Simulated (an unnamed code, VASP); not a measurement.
# GePd in two plane-wave programs

Aim: how closely do two programs agree when they are given the same cell, functional and k mesh? The cell is taken from a series of runs on this material, whose earlier steps may have relaxed, scaled, displaced or heated it; both programs get it as it stands.

Program: the unnamed code. Level of theory: plane waves, with VASP 6.6.1 beside it; LDA. Results are calculated unless marked as measured.

## 1. The structure

The structure is orthorhombic, space group Pnma (No. 62). The conventional cell has a = 5.709 Å, b = 3.508 Å, c = 6.159 Å, α = 90.00°, β = 90.00°, γ = 90.00°. Nearest to Ge lie 6 Pd at 2.47 to 2.61 Å. Nearest to Pd lie 6 Ge at 2.47 to 2.61 Å. Farther neighbours are not listed.

## 2. The unnamed code: relaxation of cell and atoms, LDA

The unnamed code runs on its PAW soft_1 files.

The relaxed volume is the usual yardstick between codes: in a stiff, nearly cubic crystal its relative difference is about their pressure difference at one cell divided by the bulk modulus.

File input.yaml:

```yaml
crystal:
  lattice:
    - [5.7085180906, 0.0, 0.0]
    - [0.0, 3.5077304589, 0.0]
    - [0.0, 0.0, 6.1593148631]
  atoms:
    - { symbol: Ge, position: [0.8149948457, 0.75, 0.57940295] }
    - { symbol: Ge, position: [0.1850051543, 0.25, 0.42059705] }
    - { symbol: Ge, position: [0.6850051543, 0.25, 0.07940295] }
    - { symbol: Ge, position: [0.3149948457, 0.75, 0.92059705] }
    - { symbol: Pd, position: [0.995004059, 0.75, 0.189464527] }
    - { symbol: Pd, position: [0.004995941, 0.25, 0.810535473] }
    - { symbol: Pd, position: [0.504995941, 0.25, 0.689464527] }
    - { symbol: Pd, position: [0.495004059, 0.75, 0.310535473] }
kpoints:
  mp_grid: { grid: [4, 8, 4] }
hamiltonian:
  xc: lda
  pseudopotentials: { kind: paw, paw: { folder: soft_1 }, xc_functional: pbe }
scf:
  occupations: { method: gaussian, width: 0.1 }
output:
  forces: true
  stress: true
  eigenvalues: true
relax:
  adjacent_minimum: "off"
  f_tol: 0.005
  max_steps: 80
  cell: { stress_tol: 0.05 }
```

Launch:

```sh
$ dft run input.yaml --threads 4 --pin off --max-ram 20480MiB --backend cpu --events-out ev --progress --plain --runs-dir out
```

Numbers of over 12 decimals in the logs are rounded to 6 here.

What it wrote:

```text
Engine: dft, aarch64-unknown-linux-gnu
Pseudopotentials: kind: paw
Pseudopotential: Ge, paw, valence charge 14, recommended cutoff 420 eV (normal), soft_1/Ge.paw
Pseudopotential: Pd, paw, valence charge 18, recommended cutoff 420 eV (normal), soft_1/Pd.paw
Functional definition: SPW92
  exchange = slater_x
  correlation = pw_c
Crystal: 8 atoms, lattice volume = 123.334 Å³
Basis set: ecut = 420 eV, 2409 PW (Γ)
Bands: 77, of which v1, the nominal top of the filled ones, is band 64 counted from 1 (63 counted from 0)
Symmetry: 8 space group operations
Space group: Pnma (ITA 62), of the structure as read, at distance tolerance 5.0e-5 Å
k-points: 45 of 128
Non-local potential: Ge, projectors of the file, l = 0: 2, l = 1: 2, l = 2: 3, l = 3: 1
Non-local potential: Pd, projectors of the file, l = 0: 2, l = 1: 2, l = 2: 2, l = 3: 1
PAW form: soft (Blöchl's): semilocal exchange-correlation on the pseudo side does not see the compensation charge
PAW frozen core: Ge, regenerated for the run's functional, and the local potential with it (the file was generated under x = pbe(κ = 0.804, μ = 0.219515), c = pbe(β = 0.066725))
PAW frozen core: Pd, regenerated for the run's functional, and the local potential with it (the file was generated under x = pbe(κ = 0.804, μ = 0.219515), c = pbe(β = 0.066725))
PAW one-centre angular grid: Ge, 590 points (default); XC on 64 Gauss nodes
PAW one-centre angular grid: Pd, 590 points (default); XC on 64 Gauss nodes
Initial density: superposition of atomic densities (chi_scale 0.1, normalization cell, long waves kept (reshape's long-wave potential 0.00 eV rms))
Initial wavefunctions: pseudopotential atomic-orbital guess
Functional: x = slater, c = lda
SCF iter   1: F=—  HF=-44260.654942 eV  |F-HF|=—  |Δ(HF+E_count)|=         —  Δρ=2.16e-1  dr2=8.10e1  ethr=3.10e-3  ⟨swp⟩=5.2  Hψ=12594  notcnv=0  defer=3
preconditioner: auto → Kerker (q_TF=auto, 2.745 Å⁻¹)  [metal: Δε(μ)=0.085 eV  Ē_g=17.855 eV  σ=0.100 eV  W_gap=0.40  n_scr=42 (ndim 8)  ℏωp=32.8 eV  f_vac=0.000  D(μ)=4.02/eV (n_scr^D=38)]
SCF iter   2: F=—  HF=-44249.321160 eV  |F-HF|=—  |Δ(HF+E_count)|=    1.13e1  Δρ=9.64e-2  dr2=1.84e1  ethr=3.10e-3  ⟨swp⟩=3.0  Hψ=7402  notcnv=0  defer=262
preconditioner: auto → Resta (q_TF=auto, 2.745 Å⁻¹)  ε∞=4.4  [insulator: Δε(μ)=0.138 eV  Ē_g=17.660 eV  σ=0.100 eV  W_gap=0.67  n_scr=42 (ndim 8)  ℏωp=32.8 eV  f_vac=0.000  D(μ)=1.28/eV (n_scr^D=4)  ε∞_Penn≈4.4]
SCF iter   3: F=—  HF=-44245.782156 eV  |F-HF|=—  |Δ(HF+E_count)|=    3.54e0  Δρ=1.84e-2  dr2=7.36e-1  ethr=3.10e-3  ⟨swp⟩=2.2  Hψ=5354  notcnv=0  defer=263
SCF iter   4: F=—  HF=-44245.628854 eV  |F-HF|=—  |Δ(HF+E_count)|=   1.53e-1  Δρ=4.09e-3  dr2=1.62e-2  ethr=5.75e-4  ⟨swp⟩=2.0  Hψ=5931  notcnv=0  defer=262
SCF iter   5: F=—  HF=-44245.608532 eV  |F-HF|=—  |Δ(HF+E_count)|=   2.03e-2  Δρ=1.64e-3  dr2=2.84e-3  ethr=1.27e-5  ⟨swp⟩=2.0  Hψ=5460  notcnv=0  defer=258
SCF iter   6: F=—  HF=-44245.607259 eV  |F-HF|=—  |Δ(HF+E_count)|=   1.27e-3  Δρ=4.27e-4  dr2=2.28e-4  ethr=2.22e-6  ⟨swp⟩=2.0  Hψ=5301  notcnv=0  defer=258
SCF iter   7: F=—  HF=-44245.607182 eV  |F-HF|=—  |Δ(HF+E_count)|=   7.68e-5  Δρ=6.83e-5  dr2=6.48e-6  ethr=1.78e-7  ⟨swp⟩=2.0  Hψ=5352  notcnv=0  defer=258
SCF iter   8: F=—  HF=-44245.607186 eV  |F-HF|=—  |Δ(HF+E_count)|=   3.50e-6  Δρ=1.30e-5  dr2=2.45e-7  ethr=5.06e-9  ⟨swp⟩=2.5  Hψ=5125  notcnv=0  defer=258
SCF iter   9: F=-44245.607186 eV  HF=-44245.607186 eV  |F-HF|=1.10e-9  |Δ(HF+E_count)|=   3.58e-8  Δρ=2.05e-6  dr2=5.36e-9  ethr=7.81e-11  ⟨swp⟩=10.5  Hψ=13972  notcnv=0
SCF 1 converged in 9 iterations: F = -44245.607186 eV  dr2 = 5.36e-9
  greatest PAW one-centre occupation: 0.999 electrons in one spin orbital (limit 2), on the Pd atom at site 7 (counted from 0), in its partial waves of l = 0
relax step   1: F+E_penalty+E_count = -44245.60718566 eV  Δ(F+E_penalty+E_count) = +0.000e0 eV  max|allowed force component| = 1.634e-2 eV/Å  Δτ_max = 0.0000 Å  P = +0.059 GPa  Ω = 123.334 Å³  (9 SCF iters, dr2 threshold 1.00e-7 eV, accepted)
Crystal: 8 atoms, lattice volume = 123.384 Å³
Basis set: ecut = 420 eV, 2413 PW (Γ)
Initial density: handed on by an earlier stage of this run
Initial wavefunctions: those handed on with the density
iter 1 solved again at ethr=2.98e-7 eV; its pass at ethr=3.10e-3 eV (dr2=3.81e-4 eV) is discarded
[...]
preconditioner: auto → Kerker (q_TF=auto, 2.745 Å⁻¹)  [metal: Δε(μ)=0.095 eV  Ē_g=17.558 eV  σ=0.100 eV  W_gap=0.42  n_scr=42 (ndim 8)  ℏωp=32.8 eV  f_vac=0.000  D(μ)=0.95/eV (n_scr^D=4)]
[...]
Initial wavefunctions: pseudopotential atomic-orbital guess (no wavefunctions were taken with the density)
[...]
preconditioner: auto → Kerker (q_TF=auto, 2.745 Å⁻¹)  [metal: Δε(μ)=0.094 eV  Ē_g=17.559 eV  σ=0.100 eV  W_gap=0.42  n_scr=42 (ndim 8)  ℏωp=32.8 eV  f_vac=0.000  D(μ)=0.95/eV (n_scr^D=4)]
SCF iter   2: F=—  HF=-44245.607852 eV  |F-HF|=—  |Δ(HF+E_count)|=   2.91e-6  Δρ=1.87e-5  dr2=9.75e-9  ethr=2.89e-11  ⟨swp⟩=2.1  Hψ=5918  notcnv=0
iter 3 did not close the SCF: its close was put off for the readings that it lacked (scf_convergence_deferred on its scf_iter line)
SCF iter   3: F=-44245.607852 eV  HF=-44245.607852 eV  |F-HF|=8.73e-11  |Δ(HF+E_count)|=   2.40e-7  Δρ=2.14e-7  dr2=6.94e-11  ethr=7.62e-12  ⟨swp⟩=1.0  Hψ=3465  notcnv=0
iter 4 did not close the SCF: its close was put off for the readings that it lacked (scf_convergence_deferred on its scf_iter line)
SCF iter   4: F=-44245.607852 eV  HF=-44245.607852 eV  |F-HF|=1.46e-11  |Δ(HF+E_count)|=  2.91e-11  Δρ=1.14e-7  dr2=2.59e-11  ethr=1.00e-12  ⟨swp⟩=1.0  Hψ=3465  notcnv=0
iter 5 did not close the SCF: its close was put off for the readings that it lacked (scf_convergence_deferred on its scf_iter line)
SCF iter   5: F=-44245.607852 eV  HF=-44245.607852 eV  |F-HF|=7.28e-12  |Δ(HF+E_count)|=  7.28e-12  Δρ=5.12e-8  dr2=6.21e-12  ethr=1.00e-12  ⟨swp⟩=1.0  Hψ=3465  notcnv=0
iter 6 did not close the SCF: its close was put off for the readings that it lacked (scf_convergence_deferred on its scf_iter line)
SCF iter   6: F=-44245.607852 eV  HF=-44245.607852 eV  |F-HF|=7.28e-12  |Δ(HF+E_count)|=  7.28e-12  Δρ=1.55e-8  dr2=2.27e-13  ethr=1.00e-12  ⟨swp⟩=1.0  Hψ=3465  notcnv=0
SCF iter   7: F=-44245.607852 eV  HF=-44245.607852 eV  |F-HF|=7.28e-12  |Δ(HF+E_count)|=  7.28e-12  Δρ=5.41e-9  dr2=2.53e-14  ethr=1.00e-12  ⟨swp⟩=1.7  Hψ=7254  notcnv=0
SCF 4 converged in 7 iterations: F = -44245.607852 eV  dr2 = 2.53e-14
  greatest PAW one-centre occupation: 0.999 electrons in one spin orbital (limit 2), on the Pd atom at site 5 (counted from 0), in its partial waves of l = 0
relax step   4: F+E_penalty+E_count = -44245.60785183 eV  Δ(F+E_penalty+E_count) = -2.126e-6 eV  max|allowed force component| = 3.744e-3 eV/Å  Δτ_max = 0.0000 Å  P = +0.011 GPa  Ω = 123.345 Å³  stress off target by 2.01e-2 GPa  SCF on the basis re-selected at this cell (its energy is not comparable with the rows above)  (7 SCF iters)
basis re-selected at this cell: Δ(F+E_penalty+E_count) = -2.126e-6 eV, ΔP = +0.000 GPa vs the last step (what re-selecting the basis moved, of the pressure what is left beyond the Pulay correction that the steps carried, after the strain that the cell walked since its last selection, with what the two solves' SCF thresholds leave and, on support functions, any second-order correction that the steps lacked; it is no m [...]
SCF converged after 7 iterations
Free energy (F): -44245.607852 eV
Harris-Foulkes:  -44245.607852 eV  (|F-HF|=7.28e-12)
Internal energy: -44245.603083 eV  (E = F + TS)
E sigma→0 (E₀):  -44245.605468 eV
Entropy (-TS):   -0.004768 eV (-0.596 meV/atom)
Fermi energy:    16.738362 eV
--- Per-component energies (eV) ---
  E_band       = -1040.986424
  E_kinetic    = 2176.314861
  E_local      = -15379.868643  (includes V_loc(G=0)·N_el)
  E_nonlocal   = 2386.334032
  E_hartree    = 6820.984635
  E_xc         = -844.453219
  E_vxc        = -972.519803  (∫ρ·V_xc dr)
  E_paw        = -22468.907572  (= ΣΔE_a)
  E_vpaw       = -2893.216959  (= ΣTr[D̂ρ^β])
  E_aug_tail   = 0.000820  (compensation charges beyond the density's cutoff)
  E_ewald      = -16946.364240
  E_core_change = 10.356243  (= ΣΔE_core)
  E_smearing   = -0.004768  (= −TS)
  E_closure    = 0.000000  (closes the sum)
  Σ components = -44245.607852   (vs F -44245.607852, Δ=0.00e0)
--- Forces (eV/Å), atoms counted from 1 ---
  atom   1  Ge    -0.00176493     0.00000000    -0.00274330
  atom   2  Ge     0.00176493    -0.00000000     0.00274330
  atom   3  Ge     0.00176493    -0.00000000    -0.00274330
  atom   4  Ge    -0.00176493     0.00000000     0.00274330
  atom   5  Pd    -0.00374425     0.00000000    -0.00319160
  atom   6  Pd     0.00374425    -0.00000000     0.00319160
  atom   7  Pd     0.00374425    -0.00000000    -0.00319160
  atom   8  Pd    -0.00374425     0.00000000     0.00319160
  max |Σ_I F_I| component: 2.60e-18 eV/Å
--- Stress (GPa, compression-positive) ---
        0.006714       0.000000      -0.000000
        0.000000       0.020144       0.000000
       -0.000000       0.000000       0.007624
  P = ⅓ Tr σ = 0.0115 GPa (0.115 kbar)
--- Band table (eV; the first three rows and the last of 45) ---
  k-point 0: bands = [... 60 lower, 14.3015, 15.0703, 15.3049, 16.2357, 17.1043, 17.5303, 20.4699, 20.5205, ... 9 higher]
  k-point 1: bands = [... 60 lower, 14.6311, 14.7253, 15.3785, 16.9068, 17.5528, 17.6993, 19.5474, 20.0278, ... 9 higher]
  k-point 2: bands = [... 60 lower, 14.7137, 14.7137, 16.2519, 16.2519, 18.2237, 18.2237, 18.8992, 18.8992, ... 9 higher]
  k-point 44: bands = [... 60 lower, 14.3057, 14.3057, 14.3057, 14.3057, 19.0937, 19.0937, 19.0937, 19.0937, ... 9 higher]
--- Relaxed structure (3 steps of the walk, 3 accepted, 1 SCFs on fresh bases) ---
  F+E_penalty+E_count = -44245.60785183 eV   max|allowed force component| = 3.744e-3 eV/Å   (the final SCF, on the basis selected at the relaxed cell)
  cell:  # Å, volume = 123.3449 Å³
    - [5.708224, 0.0, 0.0]
    - [0.0, 3.497268, 0.0]
    - [0.0, 0.0, 6.178616]
  atoms:
    - { symbol: Ge, position: [0.815056, 0.75, 0.578393] }
    - { symbol: Ge, position: [0.184944, 0.250000, 0.421607] }
    - { symbol: Ge, position: [0.684944, 0.250000, 0.078393] }
    - { symbol: Ge, position: [0.315056, 0.75, 0.921607] }
    - { symbol: Pd, position: [0.994963, 0.75, 0.189669] }
    - { symbol: Pd, position: [0.00503672, 0.250000, 0.810331] }
    - { symbol: Pd, position: [0.505037, 0.250000, 0.689669] }
    - { symbol: Pd, position: [0.494963, 0.75, 0.310331] }
```

The job ended after 29 s (4 threads of Arm Neoverse V2, shared host; peak memory 0.7 GiB).

[end of part 1 of 2]

[Lines on the potential files, build, host, timing and source positions are cut from VASP's logs without a mark.]

[Logs are printed without paths, hosts, clocks, repeated set-up lines and the standing remarks that a program may print on its own settings, such as how far it seeks lower states.]

[Hosts, paths, dates, database ids (printed as entryN), source tags and the programs' standing remarks are cut or masked in the printed files.]

[VASP runs that did not converge can be left out without a line of their own.]
